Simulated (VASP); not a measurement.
# GaAs: convergence, energy along a vibration (SMASS = -2)

GaAs, atoms displaced along the mode, 2 atoms in the cell. LDA, energy along a line of displacements; PAW potentials As, Ga (LDA set). VASP 6.6.1.

Wanted: harmonic frequency within 1 %.

Mode: optical mode at Gamma along [111].

POSCAR of the starting run:
```
GaAs
1.0
    0.0000000000      2.8268500000      2.8268500000
    2.8268500000      0.0000000000      2.8268500000
    2.8268500000      2.8268500000      0.0000000000
As Ga
1 1
Direct
    0.2460620477      0.2460620477      0.2460620477
    0.0042315688      0.0042315688      0.0042315688

    0.0055660003   0.0055660003   0.0055660003
   -0.0059810051  -0.0059810051  -0.0059810051
```

The series start from k mesh: 5 × 5 × 5; Cutoff (eV): 280; Step along the mode (Å): 0.02; Electronic threshold (eV): 1e-7; Precision and projection: Accurate, reciprocal space. Each series keeps the choices made before it, and each single choice may use up half of a tolerance.

## k mesh

| k mesh | Harmonic frequency (THz) | Time (s) |
|---|---|---|
| 2 × 2 × 2 | 8.514 | 4.0 |
| 3 × 3 × 3 | 8.154 | 3.8 |
| 4 × 4 × 4 | 8.056 | 5.0 |
| 5 × 5 × 5 | 8.015 | 6.9 |
| 6 × 6 × 6 | 7.999 | 9.9 |
| 7 × 7 × 7 (reference) | 7.99 | 15 |

Chosen: 5 × 5 × 5, the loosest value from which every tighter one stays within half of the tolerance.

## Cutoff (eV)

| Cutoff (eV) | Harmonic frequency (THz) | Time (s) |
|---|---|---|
| 150 | 8.026 | 3.3 |
| 180 | 8.012 | 5.6 |
| 210 | 8.013 | 6.2 |
| 250 | 8.017 | 6.7 |
| 280 | 8.015 | 6.9 |
| 320 (reference) | 8.017 | 7.0 |

Chosen: 150.

## Step along the mode (Å)

| Step along the mode (Å) | Harmonic frequency (THz) | Time (s) |
|---|---|---|
| 0.08 | 7.971 | 3.7 |
| 0.04 | 8.027 | 3.5 |
| 0.02 | 8.026 | 3.3 |
| 0.01 (reference) | 8.031 | 3.2 |

Chosen: 0.04.

## Electronic threshold (eV)

| Electronic threshold (eV) | Harmonic frequency (THz) | Time (s) |
|---|---|---|
| 0.001 | 8.027 | 2.8 |
| 0.0001 | 8.027 | 2.8 |
| 1e-5 | 8.027 | 3.1 |
| 1e-6 | 8.027 | 3.4 |
| 1e-7 | 8.027 | 3.5 |
| 1e-8 (reference) | 8.027 | 4.0 |

Chosen: 0.001.

## Precision and projection

| Precision and projection | Harmonic frequency (THz) | Time (s) |
|---|---|---|
| Accurate, reciprocal space | 8.027 | 2.8 |
| Normal, reciprocal space | 8.036 | 2.3 |
| Normal, Auto | 8.048 | 2.9 |

Chosen: Normal, reciprocal space; it saves 0.5 s, which is within the noise of a shared host, so Accurate, reciprocal space would do as well.

## All choices together

| Input | Harmonic frequency (THz) | Time (s) |
|---|---|---|
| defaults on a coarse mesh (naive) | 7.754 | 1.1 |
| chosen settings | 8.036 | 2.3 |
| reference settings throughout | 7.98 | 14 |

The tolerance is met.

## The input

INCAR:
```
SYSTEM = GaAs
GGA = CA ; PREC = Normal
ENCUT = 150 ; EDIFF = 0.001
ALGO = Normal ; LREAL = .False.
LASPH = .True. ; ISMEAR = 0
SIGMA = 0.03 ; ISYM = 0
LWAVE = .False. ; LCHARG = .False.
IBRION = 0 ; SMASS = -2
POTIM = 1 ; NSW = 9
NELMIN = 4 ; KPAR = 2
```

KPOINTS:
```
Automatic mesh
0
Gamma
  5 5 5
  0 0 0
```

POSCAR:
```
GaAs
1.0
    0.0000000000      2.8268500000      2.8268500000
    2.8268500000      0.0000000000      2.8268500000
    2.8268500000      2.8268500000      0.0000000000
As Ga
1 1
Direct
    0.2421240953      0.2421240953      0.2421240953
    0.0084631376      0.0084631376      0.0084631376

    0.0111320006   0.0111320006   0.0111320006
   -0.0119620102  -0.0119620102  -0.0119620102
```

Commands:
```
cat potpaw_LDA.64/As/POTCAR potpaw_LDA.64/Ga/POTCAR > POTCAR
mpirun -np 2 vasp_std > vasp.out
```

The chosen input took VASP 6.6.1 2.3 s on 2 cores (Intel Xeon 6975P-C (Granite Rapids)), a shared host.

## An input that fails: SMASS left out, so the atoms move under their forces

It runs to its end, but against the starting run it is off by 2.5 % in the harmonic frequency.

Changed tags against the starting input:
```
- SMASS = -2
```
